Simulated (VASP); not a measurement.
# Sb2Ru: cell size against the level of theory

Which functional gives the lattice of Sb2Ru as experiment finds it, and is a dearer one worth its cost? The levels: LDA, PBEsol, r2SCAN, r2SCAN + rVV10, vdW-DF-cx and BLYP + D3(BJ). The start is a cell from a database of measured crystal structures.

Calculated with VASP 6.6.1; LDA; plane waves and PAW (Sb, Ru_pv), in the first sound run; inputs show where later runs differ.

Report form: the programs' logs are mostly left out.

## Step 1: The structure

Before any relaxation, the start is as follows. It takes space group Pnnm (No. 58, orthorhombic). Conventional cell: a = 5.951 Å, b = 6.674 Å, c = 3.179 Å, α = 90.00°, β = 90.00°, γ = 90.00°. Nearest to Sb lie 3 Ru at 2.63 to 2.65 Å and 1 Sb at 2.86 Å. Nearest to Ru lie 6 Sb at 2.63 to 2.65 Å. Farther neighbours are not listed.

## Step 2: Relaxation with LDA

The start need not lie at this functional's minimum. ISIF = 3 frees volume, shape and positions, and EDIFFG sets the threshold on forces and stress at which the search stops. LDA, the lowest rung, knows the local density alone.

Contents of INCAR:

```
SYSTEM = Sb2Ru
PREC = Accurate
ENCUT = 520
EDIFF = 1E-06
NELM = 100
ISMEAR = -1
SIGMA = 0.05
LREAL = .FALSE.
ALGO = Normal
GGA = CA
NBANDS = 30
LASPH = .TRUE.
LORBIT = 11
LWAVE = .FALSE.
LCHARG = .FALSE.
KPAR = 4
IBRION = 2
NSW = 60
ISIF = 3
EDIFFG = -0.01
```

Contents of POSCAR:

```
Sb2Ru
1.0
    5.9514000000      0.0000000000      0.0000000000
    0.0000000000      6.6743000000      0.0000000000
    0.0000000000      0.0000000000      3.1790000000
Sb Ru
4 2
Direct
    0.1812000000      0.3590000000      0.0000000000
    0.8188000000      0.6410000000      0.0000000000
    0.6812000000      0.1410000000      0.5000000000
    0.3188000000      0.8590000000      0.5000000000
    0.0000000000      0.0000000000      0.0000000000
    0.5000000000      0.5000000000      0.5000000000
```

Contents of KPOINTS:

```
Automatic mesh
0
Gamma
5 4 8
0 0 0
```

PAW data sets: Sb and Ru_pv (PBE family, release 64).

Launch:

```console
> mpirun -np 4 vasp_std
```

Run time: 98 s. Hardware: 4 MPI ranks of Intel Xeon 6975P-C (Granite Rapids), shared host; peak memory 1.2 GiB; 6.5 min of CPU time.

The gap is read on the k-mesh alone, so it is an upper bound where the band edges lie off the mesh. The PAW data sets were made with PBE, though LDA sets exist; this is a small mismatch. The run keeps the 8 symmetry operations of its start, so it cannot find a distortion of lower symmetry.

Step by step:

```csv
step,energy less that of the first step (eV),largest force (eV/Å),pressure (GPa),volume (Å³)
1,0.0000,0.2259,-2.25,126.27
2,0.0236,0.0729,4.24,120.95
3,-0.0177,0.1495,0.18,124.12
4,-0.0206,0.0517,0.05,124.24
5,-0.0210,0.0141,-0.01,124.29
6,-0.0211,0.0098,0.03,124.27
7,-0.0211,0.0061,0.02,124.28
8,-0.0211,0.0017,-0.02,124.32
```

```csv
"conventional cell, symmetrised",before,after,change
a (Å),5.951,5.927,-0.4 %
b (Å),6.674,6.630,-0.7 %
c (Å),3.179,3.164,-0.5 %
volume (Å³/atom),21.05,20.72,-1.6 %
```

The atoms that moved most (Å, as changes of fractional coordinates times the final cell):

```csv
atom,dx,dy,dz,length
Sb1,0.009,-0.012,0.000,0.015
Sb3,0.009,0.012,0.000,0.015
Sb2,-0.009,0.012,0.000,0.015
Sb4,-0.009,-0.012,0.000,0.015
```

The relaxed structure:

```xyz
6
Lattice="5.9269 0.0000 0.0000 0.0000 6.6301 0.0000 0.0000 0.0000 3.1636" Properties=species:S:1:pos:R:3 pbc="T T T"
Sb    1.0826    2.3679    0.0000
Sb    4.8443    4.2622    0.0000
Sb    4.0460    0.9471    1.5818
Sb    1.8809    5.6830    1.5818
Ru    0.0000    0.0000    0.0000
Ru    2.9634    3.3151    1.5818
```

This step gave:

| Item | Value |
| --- | --- |
| electrons | 48 |
| bands | 30 |
| irreducible k-points | 45 |
| symmetry operations | 8 |
| free energy (TOTEN) | -42.31 eV |
| energy at zero smearing | -42.31 eV |
| Fermi energy | 9.604 eV |
| pressure | -0.01706 GPa |
| metallic | no |
| valence top at k | 0.4, 0.5, 0.5 |
| conduction bottom at k | 0, 0, 0.25 |
| least direct gap at k | 0, 0.25, 0.25 |
| SCF cycles over all ionic steps | 57 |
| gap on the k-mesh | 0.1021 eV |
| least direct gap on the k-mesh | 0.4369 eV |

It ends with a largest force of 0.002 eV/Å and a pressure of -0.02 GPa. The volume lies -1.6 % from that of the database's start, which holds the thermal and zero-point expansion of its experiment. The conventional cell has a = 5.927, b = 6.630 and c = 3.164 Å.

## Step 3: Relaxation with PBEsol

This step: PBEsol; plane waves and PAW (Sb, Ru_pv) (VASP 6.6.1).

PBEsol restores the gradient expansion of exchange and is tuned for the cells of solids.

INCAR: that of step 2 with these lines changed.

```diff
@@ -9,3 +9,3 @@
 ALGO = Normal
-GGA = CA
+GGA = PS
 NBANDS = 30
```

POSCAR is that of step 2.

KPOINTS is that of step 2.

Launch:

```console
> mpirun -np 4 vasp_std
```

It took 1.8 min on 4 MPI ranks; peak memory 1.4 GiB.

The PAW data sets were made with PBE, which is usual practice but a small mismatch for other functionals.

The steps of the relaxation:

```csv
step,energy less that of the first step (eV),largest force (eV/Å),pressure (GPa),volume (Å³)
1,0.0000,0.2077,-0.33,126.27
2,-0.0050,0.0593,0.57,125.47
3,-0.0051,0.0745,0.48,125.56
4,-0.0061,0.0282,-0.36,126.32
5,-0.0066,0.0148,-0.05,126.03
6,-0.0066,0.0139,-0.05,126.04
7,-0.0067,0.0105,0.02,125.98
8,-0.0067,0.0064,0.00,126.00
```

```csv
"conventional cell, symmetrised",before,after,change
a (Å),5.951,5.957,+0.1 %
b (Å),6.674,6.662,-0.2 %
c (Å),3.179,3.175,-0.1 %
volume (Å³/atom),21.05,21.00,-0.2 %
```

The atoms that moved most (Å, as changes of fractional coordinates times the final cell):

```csv
atom,dx,dy,dz,length
Sb3,0.007,0.013,0.000,0.015
Sb1,0.007,-0.013,0.000,0.015
Sb2,-0.007,0.013,0.000,0.015
Sb4,-0.007,-0.013,0.000,0.015
```

Final coordinates:

```
Sb Ru
1.0
     5.95741    0.00000    0.00000
     0.00000    6.66168    0.00000
     0.00000    0.00000    3.17482
Sb Ru
4 2
Cartesian
  1.0869 2.3789 0.0000
  4.8705 4.2827 0.0000
  4.0657 0.9519 1.5874
  1.8918 5.7098 1.5874
  0.0000 0.0000 0.0000
  2.9787 3.3308 1.5874
```

Numbers from this step:

```
free energy (TOTEN)             : -40.16 eV
energy at zero smearing         : -40.16 eV
Fermi energy                    : 9.552 eV
pressure                        : 0.004705 GPa
SCF cycles over all ionic steps : 56
gap on the k-mesh               : 0.1168 eV
least direct gap on the k-mesh  : 0.4540 eV
```

It ends at 21.00 Å³/atom, -0.2 % from the start, with 0.00 GPa left. The conventional cell has a = 5.957, b = 6.662 and c = 3.175 Å.

## Step 4: Relaxation with r2SCAN

This step: r2SCAN; plane waves and PAW (Sb, Ru_pv) (VASP 6.6.1).

r2SCAN adds the kinetic-energy density, costs more than a GGA and is run with LASPH.

INCAR: that of step 3 with these lines changed.

```diff
@@ -9,5 +9,5 @@
 ALGO = Normal
-GGA = PS
+METAGGA = R2SCAN
+LASPH = .TRUE.
 NBANDS = 30
-LASPH = .TRUE.
 LORBIT = 11
```

POSCAR is that of step 3.

KPOINTS is that of step 3.

Launch:

```console
> mpirun -np 4 vasp_std
```

It took 5.6 min on 4 MPI ranks; peak memory 1.4 GiB.

The steps of the relaxation:

```csv
step,energy less that of the first step (eV),largest force (eV/Å),pressure (GPa),volume (Å³)
1,0.0000,0.0924,2.69,126.27
2,0.0255,0.1454,-3.73,132.85
3,-0.0216,0.1017,-0.07,128.87
4,-0.0239,0.0456,-0.02,128.95
5,-0.0241,0.0226,-0.02,128.98
6,-0.0242,0.0031,0.03,128.95
7,-0.0242,0.0015,0.06,128.94
8,-0.0242,0.0032,-0.10,129.07
9,-0.0242,0.0005,0.00,128.98
```

```csv
"conventional cell, symmetrised",before,after,change
a (Å),5.951,5.977,+0.4 %
b (Å),6.674,6.714,+0.6 %
c (Å),3.179,3.214,+1.1 %
volume (Å³/atom),21.05,21.50,+2.1 %
```

The relaxed structure:

```xyz
6
Lattice="5.9771 0.0000 0.0000 0.0000 6.7143 0.0000 0.0000 0.0000 3.2138" Properties=species:S:1:pos:R:3 pbc="T T T"
Sb    1.0918    2.4071    0.0000
Sb    4.8854    4.3072    0.0000
Sb    4.0804    0.9500    1.6069
Sb    1.8968    5.7643    1.6069
Ru    0.0000    0.0000    0.0000
Ru    2.9886    3.3572    1.6069
```

It ends at 21.50 Å³/atom, +2.1 % from the start, with 0.00 GPa left. The conventional cell has a = 5.977, b = 6.714 and c = 3.214 Å.

## Step 5: Relaxation with r2SCAN + rVV10

This step: r2SCAN with rVV10; plane waves and PAW (Sb, Ru_pv) (VASP 6.6.1).

LUSE_VDW switches on a nonlocal correlation term for dispersion.

INCAR: that of step 4 with these lines changed.

```diff
@@ -10,2 +10,6 @@
 METAGGA = R2SCAN
+LUSE_VDW = .TRUE.
+IVDW_NL = 2
+BPARAM = 11.95
+CPARAM = 0.0093
 LASPH = .TRUE.
```

POSCAR is that of step 4.

KPOINTS is that of step 4.

Launch:

```console
> mpirun -np 4 vasp_std
```

It took 8 min on 4 MPI ranks; peak memory 2.2 GiB; 32 min of CPU time.

Step by step:

```csv
step,energy less that of the first step (eV),largest force (eV/Å),pressure (GPa),volume (Å³)
1,0.0000,0.0976,1.71,126.27
2,0.0105,0.1023,-2.53,130.43
3,-0.0091,0.0883,-0.07,127.93
4,-0.0105,0.0358,-0.02,127.97
5,-0.0107,0.0115,0.02,127.98
6,-0.0107,0.0135,0.00,127.98
7,-0.0107,0.0150,0.01,127.98
8,-0.0107,0.0017,-0.02,128.01
```

```csv
"conventional cell, symmetrised",before,after,change
a (Å),5.951,5.967,+0.3 %
b (Å),6.674,6.700,+0.4 %
c (Å),3.179,3.202,+0.7 %
volume (Å³/atom),21.05,21.33,+1.4 %
```

Final coordinates:

```xyz
6
Lattice="5.9671 0.0000 0.0000 0.0000 6.7001 0.0000 0.0000 0.0000 3.2018" Properties=species:S:1:pos:R:3 pbc="T T T"
Sb    1.0881    2.4009    0.0000
Sb    4.8789    4.2992    0.0000
Sb    4.0717    0.9491    1.6009
Sb    1.8954    5.7510    1.6009
Ru    0.0000    0.0000    0.0000
Ru    2.9835    3.3501    1.6009
```

It ends at 21.33 Å³/atom, +1.4 % from the start, with -0.02 GPa left. The conventional cell has a = 5.967, b = 6.700 and c = 3.202 Å. Against plain r2SCAN, the dispersion term moves a by -0.2 %, b by -0.2 % and c by -0.4 %.

## Step 6: Relaxation with vdW-DF-cx

This step: vdW-DF-cx; plane waves and PAW (Sb, Ru_pv) (VASP 6.6.1).

vdW-DF-cx takes its exchange from the same plasmon model as its correlation.

INCAR: that of step 5 with these lines changed.

```diff
@@ -9,7 +9,5 @@
 ALGO = Normal
-METAGGA = R2SCAN
+GGA = CX
+AGGAC = 0
 LUSE_VDW = .TRUE.
-IVDW_NL = 2
-BPARAM = 11.95
-CPARAM = 0.0093
 LASPH = .TRUE.
```

POSCAR is that of step 5.

KPOINTS is that of step 5.

Launch:

```console
> mpirun -np 4 vasp_std
```

It took 5.3 min on 4 MPI ranks; peak memory 2.5 GiB.

It ends at 21.22 Å³/atom, +0.8 % from the start, with -0.01 GPa left. The conventional cell has a = 5.977, b = 6.687 and c = 3.185 Å.

## Step 7: Relaxation with BLYP + D3(BJ)

This step: BLYP with D3(BJ); plane waves and PAW (Sb, Ru_pv) (VASP 6.6.1).

BLYP comes from molecular chemistry and underbinds dense solids. A dispersion term adds the long-range attraction that semilocal functionals lack. D3 with Becke-Johnson damping keeps a finite attraction at short range.

INCAR: that of step 6 with these lines changed.

```diff
@@ -9,7 +9,14 @@
 ALGO = Normal
-GGA = CX
-AGGAC = 0
-LUSE_VDW = .TRUE.
+GGA = B5
+ALDAX = 1
+AGGAX = 1
+AGGAC = 1
+ALDAC = 0
+IVDW = 12
+VDW_S6 = 1
+VDW_S8 = 2.6996
+VDW_A1 = 0.4298
+VDW_A2 = 4.2359
+NBANDS = 30
 LASPH = .TRUE.
-NBANDS = 30
 LORBIT = 11
```

POSCAR is that of step 6.

KPOINTS is that of step 6.

Launch:

```console
> mpirun -np 4 vasp_std
```

Elapsed: 2.6 min, on 4 MPI ranks; peak memory 1.4 GiB; 10 min of CPU time.

It ends at 21.44 Å³/atom, +1.9 % from the start, with -0.04 GPa left. The conventional cell has a = 5.976, b = 6.711 and c = 3.208 Å.

## Step 8: The cells as a table

This step: relaxed cells at several levels; plane waves and PAW (VASP 6.6.1).

No new run; the numbers come from the runs before.

Lengths are those of the conventional cell; cost is the wall time of each run, as given at its step, times its ranks, without the set-up around it. Results by level, by row:

```csv
level,volume (Å³/atom),change from the start (%),a (Å),b (Å),c (Å),cost (core minutes)
LDA,20.72,-1.6,5.927,6.63,3.164,6.53
PBEsol,21,-0.2,5.957,6.662,3.175,7.2
r2SCAN,21.5,2.1,5.977,6.714,3.214,22.2
r2SCAN + rVV10,21.33,1.4,5.967,6.7,3.202,31.9
vdW-DF-cx,21.22,0.8,5.977,6.687,3.185,21.3
BLYP + D3(BJ),21.44,1.9,5.976,6.711,3.208,10.3
```

## Step 9: What came out

* volume, LDA: 20.72 Å³/atom
* volume, PBEsol: 21.00 Å³/atom
* volume, r2SCAN: 21.50 Å³/atom
* volume, r2SCAN + rVV10: 21.33 Å³/atom
* volume, vdW-DF-cx: 21.22 Å³/atom
* volume, BLYP + D3(BJ): 21.44 Å³/atom

What this shows: For Sb2Ru the levels give volumes between 20.72 Å³/atom (LDA) and 21.50 Å³/atom (r2SCAN), a spread of 3.8 %, while the cost of the finished runs spans a factor of 4.9. Against the volume of the start, a cell from experiment, PBEsol comes nearest (-0.2 %) and r2SCAN lies farthest (+2.1 %); thermal expansion is in that cell alone. Within 2 % of it: LDA, PBEsol, r2SCAN + rVV10, vdW-DF-cx and BLYP + D3(BJ). The costs hold the number of ionic steps as well as the price of the functional. Against the listed lengths the levels give a from -0.4 % to +0.4 %, b from -0.7 % to +0.6 % and c from -0.5 % to +1.1 %. Adding rVV10 to r2SCAN changes the volume by -0.8 % (a by -0.2 %, b by -0.2 % and c by -0.4 %). Within 0.02 Å all end in space group Pnnm; the runs can't lower the symmetry of the start. Each is a single relaxation on the plane waves of the start cell, so larger changes of volume carry a basis-set error that was not tested here. Zero-point and thermal expansion are not included.

[Lines on the potential files, build, host, timing and source positions are cut from VASP's logs without a mark.]

[Logs are printed without paths, hosts, clocks, repeated set-up lines and the standing remarks that a program may print on its own settings, such as how far it seeks lower states.]

[Hosts, paths, dates, database ids (printed as entryN), source tags and the programs' standing remarks are cut or masked in the printed files.]

[A measured line is paired with the nearest computed mode of its activity, which favours agreement.]

[In band tables of VASP the shares of atoms and orbitals are scaled to a sum of 1 inside the atoms' spheres.]
